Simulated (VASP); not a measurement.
# LaTe (Fm-3m) in VASP: further runs

Runs on LaTe. Level: PBEsol+D3(BJ). Tasks: single point.

Everything below comes from runs of VASP 6.6.1. Logs are shortened: lines on timing, memory, paths and dates and some standing lists are left out, and cuts for length are marked.

## Step 1: The structure

Symmetry: Fm-3m, No. 225, cubic system. The conventional cell has a = 6.521 Å, b = 6.521 Å, c = 6.521 Å, α = 90.00°, β = 90.00°, γ = 90.00°. La (site symmetry m-3m) has 6 Te at 3.26 Å as nearest neighbours. Te (site symmetry m-3m) has 6 La at 3.26 Å as nearest neighbours.

## Step 2: Single point, PBEsol+D3(BJ)

INCAR

```
SYSTEM = LaTe
PREC = Accurate
ENCUT = 520
EDIFF = 1E-6
ISMEAR = -1
SIGMA = 0.01
LREAL = .False.
LASPH = .True.
NELM = 80
ALGO = Normal
ISIF = 2
LWAVE = .False.
LCHARG = .True.
GGA = PS
IVDW = 12
LELF = .True.
LVHAR = .True.
NBANDS = 16
```

KPOINTS

```
Automatic mesh
0
Gamma
  8 8 8
  0 0 0
```

POSCAR

```
LaTe
1.0
    0.0000000000      3.2603469615      3.2603469615
    3.2603469615      0.0000000000      3.2603469615
    3.2603469615      3.2603469615      0.0000000000
La Te
1 1
Direct
    0.0000000000      0.0000000000      0.0000000000
    0.5000000000      0.5000000000      0.5000000000
```

Potentials or basis: VASP PAW PBE potentials, release 64 (La, Te).

Launch:

```bash
> cat potpaw_PBE.64/La/POTCAR potpaw_PBE.64/Te/POTCAR > POTCAR
> mpirun -np 1 vasp_std > vasp.out
```

OUTCAR:

```text
SYSTEM = LaTe
   PREC = Accurate
   ENCUT = 520
   EDIFF = 1E-6
   ISMEAR = -1
   LREAL = .False.
   LASPH = .True.
   NELM = 80
   ISIF = 2
   GGA = PS
   IVDW = 12
 IVDW          = 12

 ion  position               nearest neighbor table
   1  0.000  0.000  0.000-   2 3.26   2 3.26   2 3.26   2 3.26   2 3.26   2 3.26
   2  0.500  0.500  0.500-   1 3.26   1 3.26   1 3.26   1 3.26   1 3.26   1 3.26

  LATTYP: Found a face centered cubic cell.
 ALAT       =     6.5206939230

  Lattice vectors:

 A1 = (   0.0000000000,   3.2603469615,   3.2603469615)
 A2 = (   3.2603469615,   0.0000000000,   3.2603469615)
 A3 = (   3.2603469615,   3.2603469615,   0.0000000000)

Analysis of symmetry for initial positions (statically):
=====================================================================
 Subroutine PRICEL returns:
 Original cell was already a primitive cell.

 Routine SETGRP: Setting up the symmetry group for a
 face centered cubic supercell.

 Subroutine GETGRP returns: Found 48 space group operations
 (whereof 48 operations were pure point group operations)
 out of a pool of 48 trial point group operations.

The static configuration has the point symmetry O_h .

Analysis of symmetry for dynamics (positions and initial velocities):
=====================================================================
 Subroutine PRICEL returns:
 Original cell was already a primitive cell.

 Routine SETGRP: Setting up the symmetry group for a
 face centered cubic supercell.

 Subroutine GETGRP returns: Found 48 space group operations
 (whereof 48 operations were pure point group operations)
 out of a pool of 48 trial point group operations.

The dynamic configuration has the point symmetry O_h .

 Subroutine INISYM returns: Found 48 space group operations
 (whereof 48 operations are pure point group operations),
 and found     1 'primitive' translations

----------------------------------------------------------------------------------------

                                     Primitive cell

  volume of cell :      69.3141

  direct lattice vectors                    reciprocal lattice vectors
     0.000000000  3.260346961  3.260346961    -0.153357911  0.153357911  0.153357911
     3.260346961  0.000000000  3.260346961     0.153357911 -0.153357911  0.153357911
     3.260346961  3.260346961  0.000000000     0.153357911  0.153357911 -0.153357911

  length of vectors
     4.610826891  4.610826891  4.610826891     0.265623694  0.265623694  0.265623694

[... 81 lines left out ...]
   LREAL  =      F    real-space projection
   EDIFFG = 0.1E-04   stopping-criterion for IOM
   NSW    =      0    number of steps for IOM
   IBRION =     -1    ionic relax: 0-MD 1-quasi-New 2-CG
   NFREE  =      0    steps in history (QN), initial steepest desc. (CG)
   ISIF   =      2    stress and relaxation
   ISYM   =      2    0-nonsym 1-usesym 2-fastsym
   POTIM  = 0.5000    time-step for ionic-motion
   TEBEG  =    0.0;   TEEND  =   0.0 temperature during run
   PSTRESS=    0.0 pullay stress
   NELECT =      17.0000    total number of electrons
   NUPDOWN=      -1.0000    fix difference up-down
   EMIN   =  10.00;   EMAX   =-10.00  energy-range for DOS
   EFERMI =   0.00;   METHOD = LEGACY
   ISMEAR =    -1;   SIGMA  =   0.01  broadening in eV -4-tet -1-fermi 0-gaus
   EFERMI_NEDOS =   21; number of points for ismear=-14 and -15
   IALGO  =     38    algorithm
   IMIX   =      4    mixing-type and parameters
     AMIX     =   0.40;   BMIX     =  1.00
     AMIX_MAG =   1.60;   BMIX_MAG =  1.00
  volume/ion in A,a.u.               =      34.66       233.88
  Fermi-wavevector in a.u.,A,eV,Ry     =   1.024749  1.936494 14.287609  1.050110
  Thomas-Fermi vector in A             =   2.158552
   LORBIT       =      0    0 simple, 1 ext, 2 COOP (PROOUT), +10 PAW based schemes
   GGA     = PS    functional components
   LHFCALC =     F    Hartree Fock is set to
   AEXX    =    0.0000 exact exchange contribution
   IVDW    =    12    specifies the selected vdW correction
   LEPSILON=     F    determine dielectric tensor
   LRPA    =     F    only Hartree local field effects (RPA)
 non-spin polarized calculation
  energy-cutoff  :      520.00
  volume of cell :       69.31
 maximum number of plane-waves:      1892
 NGX is ok and might be reduce to    36
   NGX = 17   NGY = 17   NGZ = 17

 number of electron      17.0000000 magnetization

 Free energy of the ion-electron system (eV)
  ---------------------------------------------------
  ext. energy  EPLUGINS =         0.00000000
  ---------------------------------------------------
  free energy    TOTEN  =       -12.02380938 eV

  energy without entropy =      -12.02310173  energy(sigma->0) =      -12.02345556

 E-fermi :   7.8219     XC(G=0):  -9.5160

 val. band max:        7.8124117553   @ k =   0.3750   0.1250   0.0000
 cond. band min:       7.8226397481   @ k =   0.0000   0.0000   0.0000
 fundamental gap:      0.0102279928
 Fermi energy:         7.8218713890

 k-point     1 :       0.0000    0.0000    0.0000
  band No.  band energies     occupation
      1     -25.7060      2.00000
      2      -9.3567      2.00000
      3      -9.3567      2.00000
      4      -9.3567      2.00000
      5      -4.3953      2.00000
      6       5.5366      2.00000
[... 433 lines left out ...]
      3      -9.4521      2.00000
      4      -9.4015      2.00000
      5      -3.6179      2.00000
      6       3.2130      2.00000
[... 8 lines left out ...]
     15       9.2512      0.00000
     16       9.6907      0.00000

 [... further k-points ...]

------------------------ aborting loop because EDIFF is reached ----------------------------------------

 Edisp (eV)   -0.93825

 E8    (eV) :    -0.6888

  FORCE on cell =-STRESS in cart. coord.  units (eV):
  Direction    XX          YY          ZZ          XY          YZ          ZX
  --------------------------------------------------------------------------------------
  -------------------------------------------------------------------------------------
  Total      -2.38398    -2.38398    -2.38398     0.00000     0.00000     0.00000
  in kB     -55.10516   -55.10516   -55.10516     0.00000     0.00000     0.00000
  external pressure =      -55.11 kB  Pullay stress =        0.00 kB

 VOLUME and BASIS-vectors are now :
 -----------------------------------------------------------------------------
  energy-cutoff  :      520.00
  volume of cell :       69.31
      direct lattice vectors                 reciprocal lattice vectors
     0.000000000  3.260346961  3.260346961    -0.153357911  0.153357911  0.153357911
     3.260346961  0.000000000  3.260346961     0.153357911 -0.153357911  0.153357911
     3.260346961  3.260346961  0.000000000     0.153357911  0.153357911 -0.153357911

 POSITION                                       TOTAL-FORCE (eV/Angst)
 -----------------------------------------------------------------------------------
      0.00000      0.00000      0.00000         0.000000      0.000000      0.000000
      3.26035      3.26035      3.26035        -0.000000     -0.000000     -0.000000
 -----------------------------------------------------------------------------------
    total drift:                                0.000000      0.000000      0.000000

  FREE ENERGIE OF THE ION-ELECTRON SYSTEM (eV)
  ---------------------------------------------------
  free  energy   TOTEN  =       -12.9620611600 eV

  energy  without entropy=      -12.9613535035  energy(sigma->0) =      -12.96170733
```

stdout:

```text
POSCAR found type information on POSCAR LaTe
 POSCAR found :  2 types and       2 ions
 scaLAPACK will be used
 -----------------------------------------------------------------------------
|                                                                             |
|                                                                             |
|     You enforced a specific xc type in the INCAR file but a different       |
|     I HOPE YOU KNOW WHAT YOU ARE DOING!                                     |
|                                                                             |
 -----------------------------------------------------------------------------

 LDA part: xc-table for (Slater+PW92), standard interpolation
 POSCAR, INCAR and KPOINTS ok, starting setup
 FFT: planning ... GRIDC
 FFT: planning ... GRID_SOFT
 FFT: planning ... GRID
 WAVECAR not read
 entering main loop
```

Run time: 25 s. Hardware: 1 thread of Intel Xeon Platinum 8559C (Emerald Rapids), shared host; peak memory 0.23 GiB.

Results:

```
Free energy                : -12.9621 eV
Pressure                   : -5.5 GPa
Band gap on the k mesh     : none (metal or under the smearing width)
Dispersion energy per atom : -0.469 eV
```

Caveat: three body term missing; the PAW data sets were made with another functional, which shifts forces and pressure a little; pairwise dispersion overbinds metals, which lowers pressure and volume.

## Step 3: Single point, PBEsol+D3(BJ)

This run uses another cell than the first one, of 35.66 Å³/atom, 1.029 times its volume.

INCAR

```
ALGO = Normal
EDIFF = 1E-6
ENCUT = 520
GGA = PS
ISIF = 2
ISMEAR = -1
IVDW = 12
LASPH = T
LCHARG = T
LELF = T
LREAL = F
LVHAR = T
LWAVE = F
NBANDS = 16
NELM = 100
PREC = Accurate
SIGMA = 0.01
```

KPOINTS

```
k-points
0
Gamma
  8 8 8
```

POSCAR

```
LaTe
1.0
    0.0000000000      3.2913997539      3.2913997539
    3.2913997539      0.0000000000      3.2913997539
    3.2913997539      3.2913997539      0.0000000000
La Te
1 1
Direct
    0.0000000000      0.0000000000      0.0000000000
    0.5000000000      0.5000000000      0.5000000000
```

Potentials or basis: VASP PAW PBE potentials, release 64 (La, Te).

Launch:

```bash
> cat potpaw_PBE.64/La/POTCAR potpaw_PBE.64/Te/POTCAR > POTCAR
> mpirun -np 1 vasp_std > vasp.out
```

It took 24 s on 1 thread of Intel Xeon Platinum 8559C (Emerald Rapids), shared host; peak memory 0.23 GiB.

The run converged. Its results:

```yaml
Free_energy: -12.8863 eV
Pressure: -6.6 GPa
Band_gap_on_the_k_mesh: none (metal or under the smearing width)
Dispersion_energy_per_atom: -0.456 eV
```

Levels at points of the mesh, in eV from the Fermi level:
| k point | band 5 | band 6 | band 7 | band 8 | band 9 | band 10 | band 11 | band 12 |
| --- | --- | --- | --- | --- | --- | --- | --- | --- |
| (0.00, 0.00, 0.00) | -12.16 | -2.30 | -2.30 | -2.30 | 0.01 | 0.01 | 0.01 | 0.59 |
| (0.50, 0.00, 0.00) | -11.27 | -5.06 | -3.75 | -3.75 | 0.74 | 1.06 | 1.06 | 1.24 |
| (0.50, 0.50, 0.00) | -11.84 | -3.67 | -2.73 | -2.73 | -1.47 | 1.14 | 1.15 | 1.21 |

Caveat: three body term missing; the PAW data sets were made with another functional, which shifts forces and pressure a little; pairwise dispersion overbinds metals, which lowers pressure and volume.
